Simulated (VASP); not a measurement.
# Zr3ZnCu2 (P4mm) in VASP: further runs

The runs below take Zr3ZnCu2 through single point, with PBEsol.

Everything below comes from runs of VASP 6.6.1. Logs are shortened: lines on timing, memory, paths and dates and some standing lists are left out, and cuts for length are marked.

## Step 1: The cell of the first run

Symmetry: P4mm, No. 99, tetragonal system. Conventional cell: a = 3.171 Å, b = 3.171 Å, c = 11.069 Å, α = 90.00°, β = 90.00°, γ = 90.00°. Zr (site symmetry 4mm) has 4 Cu at 2.86 Å and 9 Zr at 3.16 to 3.57 Å within 3.8 Å. Zr (site symmetry 4mm) has 5 Cu at 2.87 to 3.38 Å and 4 Zn at 2.98 Å and 5 Zr at 3.17 to 3.57 Å within 3.8 Å. Within 4.0 Å of Zr (site symmetry 4mm) lie 5 Cu at 2.94 to 4.00 Å and 8 Zr at 3.16 to 3.17 Å and 1 Zn at 3.31 Å. Zn (site symmetry 4mm) has 4 Cu at 2.65 Å and 5 Zr at 2.98 to 3.31 Å and 4 Zn at 3.17 Å within 3.5 Å. Cu (site symmetry 4mm) has 4 Zn at 2.65 Å and 5 Zr at 2.94 to 3.38 Å and 4 Cu at 3.17 Å within 3.5 Å. Within 3.8 Å of Cu (site symmetry 4mm) lie 8 Zr at 2.86 to 2.87 Å and 4 Cu at 3.17 Å and 1 Zn at 3.76 Å.

## Step 2: Single point, PBEsol (Ti replaced by Zn, lengths x 0.976, strained)

Input file INCAR:

```
PREC = Accurate ; ENCUT = 520
EDIFF = 1E-6 ; ISMEAR = 0
SIGMA = 0.1 ; LREAL = False
LASPH = True ; NELM = 100
ALGO = Normal ; ISIF = 2
LWAVE = False ; LCHARG = True
GGA = PS ; LELF = True
LVHAR = True ; NBANDS = 44
```

Input file KPOINTS:

```
regular mesh
0
Gamma
  6 6 2
```

Input file POSCAR:

```
Zr3ZnCu2
1.0
    3.1709268778      0.0000000000      0.0000000000
    0.0000000000      3.1709268778      0.0000000000
    0.0000000000      0.0000000000     11.0692870842
Zr Zn Cu
3 1 2
Direct
    0.0000000000      0.0000000000      0.6514509600
    0.0000000000      0.0000000000      0.3293667600
    0.5000000000      0.5000000000      0.8522118000
    0.5000000000      0.5000000000      0.1515834800
    0.0000000000      0.0000000000      0.0241090300
    0.5000000000      0.5000000000      0.4912769700
```

Potentials or basis: VASP PAW PBE potentials, release 64 (Zr_sv, Zn, Cu).

Started as:

```console
> cat potpaw_PBE.64/Zr_sv/POTCAR potpaw_PBE.64/Zn/POTCAR potpaw_PBE.64/Cu/POTCAR > POTCAR
> mpirun -np 1 vasp_std > vasp.out
```

OUTCAR:

```text
PREC = Accurate
   ENCUT = 520
   EDIFF = 1E-6
   ISMEAR = 0
   LREAL = False
   LASPH = True
   NELM = 100
   ISIF = 2
   GGA = PS

 ion  position               nearest neighbor table
   1  0.000  0.000  0.651-   6 2.86   6 2.86   6 2.86   6 2.86   3 3.16   3 3.16   3 3.16   3 3.16
                             2 3.57
   2  0.000  0.000  0.329-   6 2.87   6 2.87   6 2.87   6 2.87   4 2.98   4 2.98   4 2.98   4 2.98
                             1 3.57
   3  0.500  0.500  0.852-   5 2.94   5 2.94   5 2.94   5 2.94   1 3.16   1 3.16   1 3.16   1 3.16
                             4 3.31
   4  0.500  0.500  0.152-   5 2.65   5 2.65   5 2.65   5 2.65   2 2.98   2 2.98   2 2.98   2 2.98
                             3 3.31
   5  0.000  0.000  0.024-   4 2.65   4 2.65   4 2.65   4 2.65   3 2.94   3 2.94   3 2.94   3 2.94

   6  0.500  0.500  0.491-   1 2.86   1 2.86   1 2.86   1 2.86   2 2.87   2 2.87   2 2.87   2 2.87

  LATTYP: Found a simple tetragonal cell.
 ALAT       =     3.1709268778
 C/A-ratio  =     3.4908679736

  Lattice vectors:

 A1 = (   3.1709268778,   0.0000000000,   0.0000000000)
 A2 = (   0.0000000000,   3.1709268778,   0.0000000000)
 A3 = (   0.0000000000,   0.0000000000,  11.0692870842)

Analysis of symmetry for initial positions (statically):
=====================================================================
 Subroutine PRICEL returns:
 Original cell was already a primitive cell.

 Routine SETGRP: Setting up the symmetry group for a
 simple tetragonal supercell.

 Subroutine GETGRP returns: Found  8 space group operations
 (whereof  8 operations were pure point group operations)
 out of a pool of 16 trial point group operations.

The static configuration has the point symmetry C_4v.

Analysis of symmetry for dynamics (positions and initial velocities):
=====================================================================
 Subroutine PRICEL returns:
 Original cell was already a primitive cell.

 Routine SETGRP: Setting up the symmetry group for a
 simple tetragonal supercell.

 Subroutine GETGRP returns: Found  8 space group operations
 (whereof  8 operations were pure point group operations)
 out of a pool of 16 trial point group operations.

The dynamic configuration has the point symmetry C_4v.

 Subroutine INISYM returns: Found  8 space group operations
 (whereof  8 operations are pure point group operations),
 and found     1 'primitive' translations

----------------------------------------------------------------------------------------

                                     Primitive cell

  volume of cell :     111.2992

  direct lattice vectors                    reciprocal lattice vectors
     3.170926878  0.000000000  0.000000000     0.315365203  0.000000000  0.000000000
     0.000000000  3.170926878  0.000000000     0.000000000  0.315365203  0.000000000
     0.000000000  0.000000000 11.069287084     0.000000000  0.000000000  0.090340055

  length of vectors
     3.170926878  3.170926878 11.069287084     0.315365203  0.315365203  0.090340055

  position of ions in fractional coordinates (direct lattice)
     0.000000000  0.000000000  0.651450960
     0.000000000  0.000000000  0.329366760
     0.500000000  0.500000000  0.852211800
     0.500000000  0.500000000  0.151583480
     0.000000000  0.000000000  0.024109030
     0.500000000  0.500000000  0.491276970

  ion indices of the primitive-cell ions
   primitive index   ion index
                 1           1
                 2           2
                 3           3
                 4           4
                 5           5
                 6           6

----------------------------------------------------------------------------------------

 KPOINTS: regular mesh

Automatic generation of k-mesh.
 Grid dimensions read from file:
 generate k-points for:    6    6    2

 Generating k-lattice:

  Cartesian coordinates                     Fractional coordinates (reciprocal lattice)
     0.052560867  0.000000000  0.000000000     0.166666667  0.000000000  0.000000000
     0.000000000  0.052560867  0.000000000     0.000000000  0.166666667  0.000000000
     0.000000000  0.000000000  0.045170027     0.000000000  0.000000000  0.500000000

  Length of vectors
     0.052560867  0.052560867  0.045170027

  Shift w.r.t. Gamma in fractional coordinates (k-lattice)
     0.000000000  0.000000000  0.000000000

 Subroutine IBZKPT returns following result:
 ===========================================

 Found     20 irreducible k-points:

 Following reciprocal coordinates:
            Coordinates               Weight
  0.000000  0.000000  0.000000      1.000000
  0.166667  0.000000  0.000000      4.000000
  0.333333  0.000000  0.000000      4.000000
  0.500000  0.000000  0.000000      2.000000
  0.166667  0.166667  0.000000      4.000000
  0.333333  0.166667  0.000000      8.000000
[... 12 lines left out ...]
  0.500000  0.333333  0.500000      4.000000
  0.500000  0.500000  0.500000      1.000000
   k-points           NKPTS =     20   k-points in BZ     NKDIM =     20   number of bands    NBANDS=     44
   number of dos      NEDOS =    301   number of ions     NIONS =      6
   total plane-waves  NPLWV =  48384
   dimension x,y,z NGX =    24 NGY =   24 NGZ =   84
   dimension x,y,z NGXF=    48 NGYF=   48 NGZF=  168
   ions per type =               3   1   2
   NGX,Y,Z   is equivalent  to a cutoff of  12.58, 12.58, 12.62 a.u.
   NGXF,Y,Z  is equivalent  to a cutoff of  25.17, 25.17, 25.23 a.u.
 SYSTEM =  unknown system
   PREC   = accura    normal or accurate (medium, high low for compatibility)
   ISTART =      0    job   : 0-new  1-cont  2-samecut
   ICHARG =      2    charge: 1-file 2-atom 10-const
   ISPIN  =      1    spin polarized calculation?
   LNONCOLLINEAR =      F non collinear calculations
   LSORBIT =      F    spin-orbit coupling
   LASPH  =      T    aspherical Exc in radial PAW
   ENCUT  =  520.0 eV  38.22 Ry    6.18 a.u.   5.90  5.90 20.58*2*pi/ulx,y,z
   NELM   =    100;   NELMIN=  2; NELMDL= -5     # of ELM steps
   EDIFF  = 0.1E-05   stopping-criterion for ELM
   LREAL  =      F    real-space projection
   EDIFFG = 0.1E-04   stopping-criterion for IOM
   NSW    =      0    number of steps for IOM
   IBRION =     -1    ionic relax: 0-MD 1-quasi-New 2-CG
   NFREE  =      0    steps in history (QN), initial steepest desc. (CG)
   ISIF   =      2    stress and relaxation
   ISYM   =      2    0-nonsym 1-usesym 2-fastsym
   POTIM  = 0.5000    time-step for ionic-motion
   TEBEG  =    0.0;   TEEND  =   0.0 temperature during run
   PSTRESS=    0.0 pullay stress
   NELECT =      70.0000    total number of electrons
   NUPDOWN=      -1.0000    fix difference up-down
   EMIN   =  10.00;   EMAX   =-10.00  energy-range for DOS
   EFERMI =   0.00;   METHOD = LEGACY
   ISMEAR =     0;   SIGMA  =   0.10  broadening in eV -4-tet -1-fermi 0-gaus
   EFERMI_NEDOS =   21; number of points for ismear=-14 and -15
   IALGO  =     38    algorithm
   IMIX   =      4    mixing-type and parameters
     AMIX     =   0.40;   BMIX     =  1.00
     AMIX_MAG =   1.60;   BMIX_MAG =  1.00
  volume/ion in A,a.u.               =      18.55       125.18
  Fermi-wavevector in a.u.,A,eV,Ry     =   1.402631  2.650589 26.767750  1.967374
  Thomas-Fermi vector in A             =   2.525374
   LORBIT       =      0    0 simple, 1 ext, 2 COOP (PROOUT), +10 PAW based schemes
   GGA     = PS    functional components
   LHFCALC =     F    Hartree Fock is set to
   AEXX    =    0.0000 exact exchange contribution
   IVDW    =     0    specifies the selected vdW correction
   LEPSILON=     F    determine dielectric tensor
   LRPA    =     F    only Hartree local field effects (RPA)
 non-spin polarized calculation
 Gauss-broadening in eV      SIGMA  =   0.10
  energy-cutoff  :      520.00
  volume of cell :      111.30
 maximum number of plane-waves:      3056
 NGX is ok and might be reduce to    24
   NGX = 11   NGY = 11   NGZ = 41

 number of electron      70.0000051 magnetization

 Free energy of the ion-electron system (eV)
  ---------------------------------------------------
  ext. energy  EPLUGINS =         0.00000000
  ---------------------------------------------------
  free energy    TOTEN  =       -38.00993635 eV

  energy without entropy =      -37.97414991  energy(sigma->0) =      -37.99204313

 E-fermi :   7.2985     XC(G=0): -11.5371

 val. band max:        7.2960256070   @ k =   0.3333   0.0000   0.5000
 cond. band min:       7.3212819852   @ k =   0.1667   0.1667   0.5000
 fundamental gap:      0.0252563782
 Fermi energy:         7.2984576626

 k-point     1 :       0.0000    0.0000    0.0000
  band No.  band energies     occupation
      1     -41.4580      2.00000
      2     -41.3479      2.00000
      3     -41.2307      2.00000
      4     -19.6435      2.00000
      5     -19.5714      2.00000
      6     -19.1856      2.00000
[... 36 lines left out ...]
     43      11.1700      0.00000
     44      11.3732      0.00000

 k-point     2 :       0.1667    0.0000    0.0000
  band No.  band energies     occupation
      1     -41.4447      2.00000
      2     -41.3277      2.00000
      3     -41.2240      2.00000
      4     -19.6212      2.00000
      5     -19.5543      2.00000
      6     -19.3557      2.00000
[... 36 lines left out ...]
     43      10.7855      0.00000
     44      11.1621      0.00000

 k-point     3 :       0.3333    0.0000    0.0000
  band No.  band energies     occupation
      1     -41.4179      2.00000
      2     -41.2832      2.00000
      3     -41.2145      2.00000
      4     -19.6482      2.00000
      5     -19.6326      2.00000
      6     -19.6182      2.00000
[... 36 lines left out ...]
     43      10.3855      0.00000
     44      11.0049      0.00000

 k-point     4 :       0.5000    0.0000    0.0000
  band No.  band energies     occupation
      1     -41.4044      2.00000
      2     -41.2555      2.00000
      3     -41.2150      2.00000
      4     -19.7624      2.00000
      5     -19.7581      2.00000
      6     -19.7381      2.00000
[... 694 lines left out ...]
     43      10.1651      0.00000
     44      10.6815      0.00000

 k-point    19 :       0.5000    0.3333    0.5000
  band No.  band energies     occupation
      1     -41.3655      2.00000
      2     -41.2162      2.00000
      3     -41.1754      2.00000
      4     -19.7007      2.00000
      5     -19.6922      2.00000
      6     -19.6780      2.00000
[... 36 lines left out ...]
     43      10.3483      0.00000
     44      11.2753      0.00000

 k-point    20 :       0.5000    0.5000    0.5000
  band No.  band energies     occupation
      1     -41.3524      2.00000
      2     -41.2030      2.00000
      3     -41.1621      2.00000
      4     -19.7218      2.00000
      5     -19.7218      2.00000
      6     -19.6789      2.00000
[... 36 lines left out ...]
     43      11.0942      0.00000
     44      11.2431      0.00000

------------------------ aborting loop because EDIFF is reached ----------------------------------------

  FORCE on cell =-STRESS in cart. coord.  units (eV):
  Direction    XX          YY          ZZ          XY          YZ          ZX
  --------------------------------------------------------------------------------------
  -------------------------------------------------------------------------------------
  Total       -4.6733324     -4.6733324     -6.4208178      0.0000000      0.0000000      0.0000000
  in kB      -67.2736748    -67.2736748    -92.4291208      0.0000000      0.0000000      0.0000000
  external PRESSURE =     -75.6588235 kB  Pullay stress =       0.0000000 kB

 VOLUME and BASIS-vectors are now :
 -----------------------------------------------------------------------------
  energy-cutoff  :      520.00
  volume of cell :      111.30
      direct lattice vectors                 reciprocal lattice vectors
     3.170926878  0.000000000  0.000000000     0.315365203  0.000000000  0.000000000
     0.000000000  3.170926878  0.000000000     0.000000000  0.315365203  0.000000000
     0.000000000  0.000000000 11.069287084     0.000000000  0.000000000  0.090340055

 POSITION                                       TOTAL-FORCE (eV/Angst)
 -----------------------------------------------------------------------------------
      0.00000      0.00000      7.21110        -0.000000      0.000000      0.013434
      0.00000      0.00000      3.64586        -0.000000      0.000000     -0.147161
      1.58546      1.58546      9.43338        -0.000000     -0.000000      0.110962
      1.58546      1.58546      1.67792        -0.000000      0.000000     -0.129494
      0.00000      0.00000      0.26687         0.000000      0.000000      0.181471
      1.58546      1.58546      5.43809        -0.000000      0.000000     -0.029213
 -----------------------------------------------------------------------------------
    total drift:                                0.000000     -0.000000     -0.000372

  FREE ENERGIE OF THE ION-ELECTRON SYSTEM (eV)
  ---------------------------------------------------
  free  energy   TOTEN  =       -38.0099363482 eV

  energy  without entropy=      -37.9741499063  energy(sigma->0) =      -37.99204313
```

It took 3.2 min on 1 thread of Intel Xeon 8259CL, shared host; peak memory 0.26 GiB.

What came out:

| Item | Value |
| --- | --- |
| Free energy | -38.0099 eV |
| Pressure | -7.6 GPa |
| Largest force | 0.181 eV/Å |
| Band gap on the k mesh | zero (bands 35 and 36 overlap by 1.40 eV) |

Forces on the atoms (eV/Å):
```
Zr   0.000  0.000  0.013
Zr   0.000  0.000 -0.147
Zr   0.000  0.000  0.111
Zn   0.000  0.000 -0.129
Cu   0.000  0.000  0.181
Cu   0.000  0.000 -0.029
```

Caveat: the cell differs from its parent crystal (Ti replaced by Zn, lengths x 0.976, strained); the cell stands under tension; the PAW data sets were made with another functional, which shifts forces and pressure a little.

## Step 3: Single point, PBEsol (Ti replaced by Zn, lengths x 0.976, strained)

Input file INCAR:

```
  PREC = Accurate
  ENCUT = 520
  EDIFF = 1E-6
  ISMEAR = 0
  SIGMA = 0.1
  LREAL = F
  LASPH = T
  NELM = 80
  ALGO = Fast
  ISIF = 2
  LWAVE = F
  LCHARG = T
  GGA = PS
  LELF = T
  LVHAR = T
  NBANDS = 44
```

Input file KPOINTS:

```
regular mesh
0
Gamma
  12 12 4
```

POSCAR is that of step 2.

Potentials or basis: VASP PAW PBE potentials, release 64 (Zr_sv, Zn, Cu).

Started as:

```console
> cat potpaw_PBE.64/Zr_sv/POTCAR potpaw_PBE.64/Zn/POTCAR potpaw_PBE.64/Cu/POTCAR > POTCAR
> mpirun -np 1 vasp_std > vasp.out
```

Run time: 31 min. Hardware: 1 thread of Intel Xeon 8259CL, shared host; peak memory 0.48 GiB.

It converged, with:

* Free energy: -38.0135 eV
* Pressure: -7.9 GPa
* Largest force: 0.214 eV/Å
* Band gap on the k mesh: zero (bands 35 and 36 overlap by 1.39 eV)

Forces on the atoms (eV/Å):
```
Zr   0.000  0.000  0.120
Zr   0.000  0.000 -0.096
Zr   0.000  0.000  0.072
Zn   0.000  0.000 -0.214
Cu   0.000  0.000  0.141
Cu   0.000  0.000 -0.022
```

Stress tensor (GPa, compression positive):
```
-7.49  0.00  0.00
 0.00 -7.49  0.00
 0.00  0.00 -8.56
```

Levels at points of the mesh, in eV from the Fermi level:
```
           k point  band 32  band 33  band 34  band 35  band 36  band 37  band 38  band 39
(0.00, 0.00, 0.00)    -1.50    -0.93    -0.75    -0.13     0.10     1.67     1.67     2.23
(0.50, 0.00, 0.00)    -1.64    -0.68    -0.48    -0.34    -0.10     0.42     0.53     0.55
(0.50, 0.50, 0.00)    -1.64    -1.52    -1.52     0.98     0.98     1.33     1.37     1.62
(0.00, 0.00, 0.50)    -1.50    -1.04    -0.75     0.10     0.18     1.58     1.58     2.21
(0.50, 0.00, 0.50)    -1.40    -1.35    -0.60    -0.27     0.27     0.44     0.58     0.59
(0.50, 0.50, 0.50)    -1.93    -0.51    -0.51    -0.29    -0.29     1.16     1.59     2.58
```

Caveat: the cell differs from its parent crystal (Ti replaced by Zn, lengths x 0.976, strained); the cell stands under tension; the PAW data sets were made with another functional, which shifts forces and pressure a little.

The gap in the log of VASP goes by the Fermi energy; the results here count the filled bands.